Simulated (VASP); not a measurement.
# YPd3 (Pm-3m) in VASP: notebook

Runs on YPd3. Level: r2SCAN. Tasks: single point.

All numbers are computed with VASP 6.6.1; they aren't measurements. Logs are shortened: lines on timing, memory, paths and dates and some standing lists are left out, and cuts for length are marked.

### Step 1. The cell of the first run

The structure is cubic, space group Pm-3m (No. 221). The conventional cell has a = 4.095 Å, b = 4.095 Å, c = 4.095 Å, α = 90.00°, β = 90.00°, γ = 90.00°. Within 3.8 Å of Y (site symmetry m-3m) lie 12 Pd at 2.90 Å. Within 3.8 Å of Pd (site symmetry 4/mmm) lie 4 Y at 2.90 Å and 8 Pd at 2.90 Å.

### Step 2. Single point, r2SCAN

POSCAR

```
YPd3
1.0
    4.0948746066      0.0000000000      0.0000000000
    0.0000000000      4.0948746066      0.0000000000
    0.0000000000      0.0000000000      4.0948746066
Y Pd
1 3
Direct
    0.0000000000      0.0000000000      0.0000000000
    0.0000000000      0.5000000000      0.5000000000
    0.5000000000      0.0000000000      0.5000000000
    0.5000000000      0.5000000000      0.0000000000
```

INCAR.step1

```
PREC = Accurate
ENCUT = 520
ISMEAR = 0
SIGMA = 0.1
LREAL = F
LASPH = T
NELM = 100
NBANDS = 28
GGA = PE
ALGO = Normal
EDIFF = 1E-4
LWAVE = T
LCHARG = F
```

INCAR.step2

```
PREC = Accurate
ENCUT = 520
EDIFF = 1E-7
ISMEAR = 0
SIGMA = 0.1
LREAL = F
LASPH = T
NELM = 100
ALGO = Normal
ISIF = 2
LWAVE = F
LCHARG = F
METAGGA = R2SCAN
LMIXTAU = T
NBANDS = 28
ISTART = 1
```

KPOINTS

```
Automatic mesh
0
Gamma
  10 10 10
```

Potentials or basis: VASP PAW PBE potentials, release 64 (Y_sv, Pd).

Launch:

```
$ cat potpaw_PBE.64/Y_sv/POTCAR potpaw_PBE.64/Pd/POTCAR > POTCAR
$ cp INCAR.step1 INCAR
$ mpirun -np 1 vasp_std > vasp.out
$ cp INCAR.step2 INCAR
$ mpirun -np 1 vasp_std > vasp.out
```

OUTCAR:

```text
PREC = Accurate
   ENCUT = 520
   EDIFF = 1E-7
   ISMEAR = 0
   LREAL = F
   LASPH = T
   NELM = 100
   ISIF = 2
   METAGGA = R2SCAN
   ISTART = 1

 ion  position               nearest neighbor table
   1  0.000  0.000  0.000-   2 2.90   3 2.90   4 2.90   2 2.90   3 2.90   2 2.90   4 2.90   2 2.90
                             3 2.90   4 2.90   3 2.90   4 2.90
   2  0.000  0.500  0.500-   1 2.90   3 2.90   4 2.90   1 2.90   4 2.90   1 2.90   3 2.90   1 2.90
                             3 2.90   4 2.90   4 2.90   3 2.90
   3  0.500  0.000  0.500-   1 2.90   2 2.90   4 2.90   1 2.90   4 2.90   2 2.90   4 2.90   4 2.90
                             1 2.90   2 2.90   1 2.90   2 2.90
   4  0.500  0.500  0.000-   1 2.90   2 2.90   3 2.90   2 2.90   3 2.90   1 2.90   3 2.90   3 2.90
                             1 2.90   2 2.90   2 2.90   1 2.90

  LATTYP: Found a simple cubic cell.
 ALAT       =     4.0948746066

  Lattice vectors:

 A1 = (   4.0948746066,   0.0000000000,   0.0000000000)
 A2 = (   0.0000000000,   4.0948746066,   0.0000000000)
 A3 = (   0.0000000000,   0.0000000000,   4.0948746066)

Analysis of symmetry for initial positions (statically):
=====================================================================
 Subroutine PRICEL returns:
 Original cell was already a primitive cell.

 Routine SETGRP: Setting up the symmetry group for a
 simple cubic supercell.

 Subroutine GETGRP returns: Found 48 space group operations
 (whereof 48 operations were pure point group operations)
 out of a pool of 48 trial point group operations.

The static configuration has the point symmetry O_h .

Analysis of symmetry for dynamics (positions and initial velocities):
=====================================================================
 Subroutine PRICEL returns:
 Original cell was already a primitive cell.

 Routine SETGRP: Setting up the symmetry group for a
 simple cubic supercell.

 Subroutine GETGRP returns: Found 48 space group operations
 (whereof 48 operations were pure point group operations)
 out of a pool of 48 trial point group operations.

The dynamic configuration has the point symmetry O_h .

 Subroutine INISYM returns: Found 48 space group operations
 (whereof 48 operations are pure point group operations),
 and found     1 'primitive' translations

----------------------------------------------------------------------------------------

                                     Primitive cell

  volume of cell :      68.6628

  direct lattice vectors                    reciprocal lattice vectors
     4.094874607  0.000000000  0.000000000     0.244207722  0.000000000  0.000000000
     0.000000000  4.094874607  0.000000000     0.000000000  0.244207722  0.000000000
     0.000000000  0.000000000  4.094874607     0.000000000  0.000000000  0.244207722

  length of vectors
     4.094874607  4.094874607  4.094874607     0.244207722  0.244207722  0.244207722

  position of ions in fractional coordinates (direct lattice)
     0.000000000  0.000000000  0.000000000
     0.000000000  0.500000000  0.500000000
     0.500000000  0.000000000  0.500000000
     0.500000000  0.500000000  0.000000000

  ion indices of the primitive-cell ions
   primitive index   ion index
                 1           1
                 2           2
                 3           3
                 4           4

----------------------------------------------------------------------------------------

 KPOINTS: Automatic mesh

Automatic generation of k-mesh.
 Grid dimensions read from file:
 generate k-points for:   10   10   10

 Generating k-lattice:

  Cartesian coordinates                     Fractional coordinates (reciprocal lattice)
     0.024420772  0.000000000  0.000000000     0.100000000  0.000000000  0.000000000
     0.000000000  0.024420772  0.000000000     0.000000000  0.100000000  0.000000000
     0.000000000  0.000000000  0.024420772     0.000000000  0.000000000  0.100000000

  Length of vectors
     0.024420772  0.024420772  0.024420772

  Shift w.r.t. Gamma in fractional coordinates (k-lattice)
     0.000000000  0.000000000  0.000000000

 Subroutine IBZKPT returns following result:
 ===========================================

 Found     56 irreducible k-points:

 Following reciprocal coordinates:
            Coordinates               Weight
  0.000000  0.000000  0.000000      1.000000
  0.100000  0.000000  0.000000      6.000000
  0.200000  0.000000  0.000000      6.000000
  0.300000  0.000000  0.000000      6.000000
  0.400000  0.000000  0.000000      6.000000
  0.500000  0.000000  0.000000      3.000000
[... 16 lines left out ...]
  0.200000  0.100000  0.100000     24.000000
  0.300000  0.100000  0.100000     24.000000
 [... further k-points ...]
   k-points           NKPTS =     56   k-points in BZ     NKDIM =     56   number of bands    NBANDS=     28
   number of dos      NEDOS =    301   number of ions     NIONS =      4
   total plane-waves  NPLWV =  27000
   dimension x,y,z NGX =    30 NGY =   30 NGZ =   30
   dimension x,y,z NGXF=    60 NGYF=   60 NGZF=   60
   ions per type =               1   3
   NGX,Y,Z   is equivalent  to a cutoff of  12.18, 12.18, 12.18 a.u.
   NGXF,Y,Z  is equivalent  to a cutoff of  24.36, 24.36, 24.36 a.u.
 SYSTEM =  unknown system
   PREC   = accura    normal or accurate (medium, high low for compatibility)
   ISTART =      1    job   : 0-new  1-cont  2-samecut
   ICHARG =      0    charge: 1-file 2-atom 10-const
   ISPIN  =      1    spin polarized calculation?
   LNONCOLLINEAR =      F non collinear calculations
   LSORBIT =      F    spin-orbit coupling
   LASPH  =      T    aspherical Exc in radial PAW
   ENCUT  =  520.0 eV  38.22 Ry    6.18 a.u.   7.61  7.61  7.61*2*pi/ulx,y,z
   NELM   =    100;   NELMIN=  2; NELMDL=  0     # of ELM steps
   EDIFF  = 0.1E-06   stopping-criterion for ELM
   LREAL  =      F    real-space projection
   EDIFFG = 0.1E-05   stopping-criterion for IOM
   NSW    =      0    number of steps for IOM
   IBRION =     -1    ionic relax: 0-MD 1-quasi-New 2-CG
   NFREE  =      0    steps in history (QN), initial steepest desc. (CG)
   ISIF   =      2    stress and relaxation
   ISYM   =      2    0-nonsym 1-usesym 2-fastsym
   POTIM  = 0.5000    time-step for ionic-motion
   TEBEG  =    0.0;   TEEND  =   0.0 temperature during run
   PSTRESS=    0.0 pullay stress
   NELECT =      41.0000    total number of electrons
   NUPDOWN=      -1.0000    fix difference up-down
   EMIN   =  10.00;   EMAX   =-10.00  energy-range for DOS
   EFERMI =   0.00;   METHOD = LEGACY
   ISMEAR =     0;   SIGMA  =   0.10  broadening in eV -4-tet -1-fermi 0-gaus
   EFERMI_NEDOS =   21; number of points for ismear=-14 and -15
   IALGO  =     38    algorithm
   IMIX   =      4    mixing-type and parameters
     AMIX     =   0.40;   BMIX     =  1.00
     AMIX_MAG =   1.60;   BMIX_MAG =  1.00
  volume/ion in A,a.u.               =      17.17       115.84
  Fermi-wavevector in a.u.,A,eV,Ry     =   1.378570  2.605120 25.857266  1.900455
  Thomas-Fermi vector in A             =   2.503619
   LORBIT       =      0    0 simple, 1 ext, 2 COOP (PROOUT), +10 PAW based schemes
   METAGGA = R2SCAN    functional components
   LHFCALC =     F    Hartree Fock is set to
   AEXX    =    0.0000 exact exchange contribution
   IVDW    =     0    specifies the selected vdW correction
   LEPSILON=     F    determine dielectric tensor
   LRPA    =     F    only Hartree local field effects (RPA)
 non-spin polarized calculation
 Gauss-broadening in eV      SIGMA  =   0.10
  energy-cutoff  :      520.00
  volume of cell :       68.66
 maximum number of plane-waves:      1868
   NGX = 15   NGY = 15   NGZ = 15

 number of electron      41.0000022 magnetization

 Free energy of the ion-electron system (eV)
  ---------------------------------------------------
  ext. energy  EPLUGINS =         0.00000000
  ---------------------------------------------------
  free energy    TOTEN  =       -92.71430632 eV

  energy without entropy =      -92.70739650  energy(sigma->0) =      -92.71085141

 E-fermi :   7.6836     XC(G=0): -13.1424

 val. band max:        7.6644578236   @ k =   0.4000   0.4000   0.2000
 cond. band min:       7.6852625758   @ k =   0.5000   0.5000   0.2000
 fundamental gap:      0.0208047522
 Fermi energy:         7.6836423327

 k-point     1 :       0.0000    0.0000    0.0000
  band No.  band energies     occupation
      1     -35.6905      2.00000
      2     -15.0690      2.00000
      3     -15.0690      2.00000
      4     -15.0690      2.00000
      5       1.2876      2.00000
      6       2.7519      2.00000
[... 20 lines left out ...]
     27      13.7777      0.00000
     28      13.7777      0.00000

 k-point     2 :       0.1000    0.0000    0.0000
  band No.  band energies     occupation
      1     -35.6898      2.00000
      2     -15.0823      2.00000
      3     -15.0703      2.00000
      4     -15.0703      2.00000
      5       1.4137      2.00000
      6       2.8210      2.00000
[... 20 lines left out ...]
     27      13.9188      0.00000
     28      13.9188      0.00000

 k-point     3 :       0.2000    0.0000    0.0000
  band No.  band energies     occupation
      1     -35.6881      2.00000
      2     -15.1167      2.00000
      3     -15.0737      2.00000
      4     -15.0737      2.00000
      5       1.7784      2.00000
      6       3.0084      2.00000
[... 20 lines left out ...]
     27      14.4353      0.00000
     28      14.4353      0.00000

 k-point     4 :       0.3000    0.0000    0.0000
  band No.  band energies     occupation
      1     -35.6859      2.00000
      2     -15.1588      2.00000
      3     -15.0779      2.00000
      4     -15.0779      2.00000
      5       2.3353      2.00000
      6       3.2573      2.00000
[... 578 lines left out ...]
     27      13.7913      0.00000
     28      14.4857      0.00000

 k-point    23 :       0.2000    0.1000    0.1000
  band No.  band energies     occupation
      1     -35.6870      2.00000
      2     -15.1187      2.00000
      3     -15.0875      2.00000
      4     -15.0826      2.00000
      5       1.9991      2.00000
      6       3.1467      2.00000
[... 20 lines left out ...]
     27      14.5055      0.00000
     28      14.8553      0.00000

 k-point    24 :       0.3000    0.1000    0.1000
  band No.  band energies     occupation
      1     -35.6850      2.00000
      2     -15.1569      2.00000
      3     -15.0916      2.00000
      4     -15.0855      2.00000
      5       2.5226      2.00000
      6       3.3878      2.00000
[... 20 lines left out ...]
     27      15.3304      0.00000
     28      15.3978      0.00000

 [... further k-points ...]

------------------------ aborting loop because EDIFF is reached ----------------------------------------

  FORCE on cell =-STRESS in cart. coord.  units (eV):
  Direction    XX          YY          ZZ          XY          YZ          ZX
  --------------------------------------------------------------------------------------
  -------------------------------------------------------------------------------------
  Total        0.2104100      0.2104100      0.2104100     -0.0000000      0.0000000     -0.0000000
  in kB        4.9097012      4.9097012      4.9097012     -0.0000000      0.0000000     -0.0000000
  external PRESSURE =       4.9097012 kB  Pullay stress =       0.0000000 kB

 VOLUME and BASIS-vectors are now :
 -----------------------------------------------------------------------------
  energy-cutoff  :      520.00
  volume of cell :       68.66
      direct lattice vectors                 reciprocal lattice vectors
     4.094874607  0.000000000  0.000000000     0.244207722  0.000000000  0.000000000
     0.000000000  4.094874607  0.000000000     0.000000000  0.244207722  0.000000000
     0.000000000  0.000000000  4.094874607     0.000000000  0.000000000  0.244207722

 POSITION                                       TOTAL-FORCE (eV/Angst)
 -----------------------------------------------------------------------------------
      0.00000      0.00000      0.00000         0.000000      0.000000      0.000000
      0.00000      2.04744      2.04744         0.000000      0.000000      0.000000
      2.04744      0.00000      2.04744         0.000000      0.000000      0.000000
      2.04744      2.04744      0.00000         0.000000      0.000000      0.000000
 -----------------------------------------------------------------------------------
    total drift:                                0.000000      0.000000     -0.000000

  FREE ENERGIE OF THE ION-ELECTRON SYSTEM (eV)
  ---------------------------------------------------
  free  energy   TOTEN  =       -92.7143063160 eV

  energy  without entropy=      -92.7073964952  energy(sigma->0) =      -92.71085141
```

Wall time 6.2 min (1 thread of Intel Xeon Platinum 8259CL at 2.50GHz (Skylake/Cascade Lake), shared host); peak memory 0.25 GiB.

Results:

- Free energy: -92.7143 eV
- Pressure: 0.5 GPa
- Band gap on the k mesh: zero (an odd number of electrons rules out a gap without spin polarisation)

Levels at points of the mesh, in eV from the Fermi level:
```tsv
k point	band 17	band 18	band 19	band 20	band 21	band 22	band 23	band 24
(0.00, 0.00, 0.00)	-0.57	-0.09	-0.09	-0.09	3.72	3.72	3.72	3.80
(0.50, 0.00, 0.00)	-1.75	-1.71	-1.47	-0.96	-0.08	2.40	2.40	3.03
(0.50, 0.50, 0.00)	-1.92	-1.92	-1.74	-1.38	-0.70	2.08	2.08	3.21
(0.50, 0.50, 0.50)	-0.42	-0.42	-0.42	0.96	1.85	1.85	1.85	2.82
```

Caveat: the PAW data sets were made with another functional, which shifts forces and pressure a little.

(Continued in part 2 of 2.)

The gap in the log of VASP goes by the Fermi energy; the results here count the filled bands.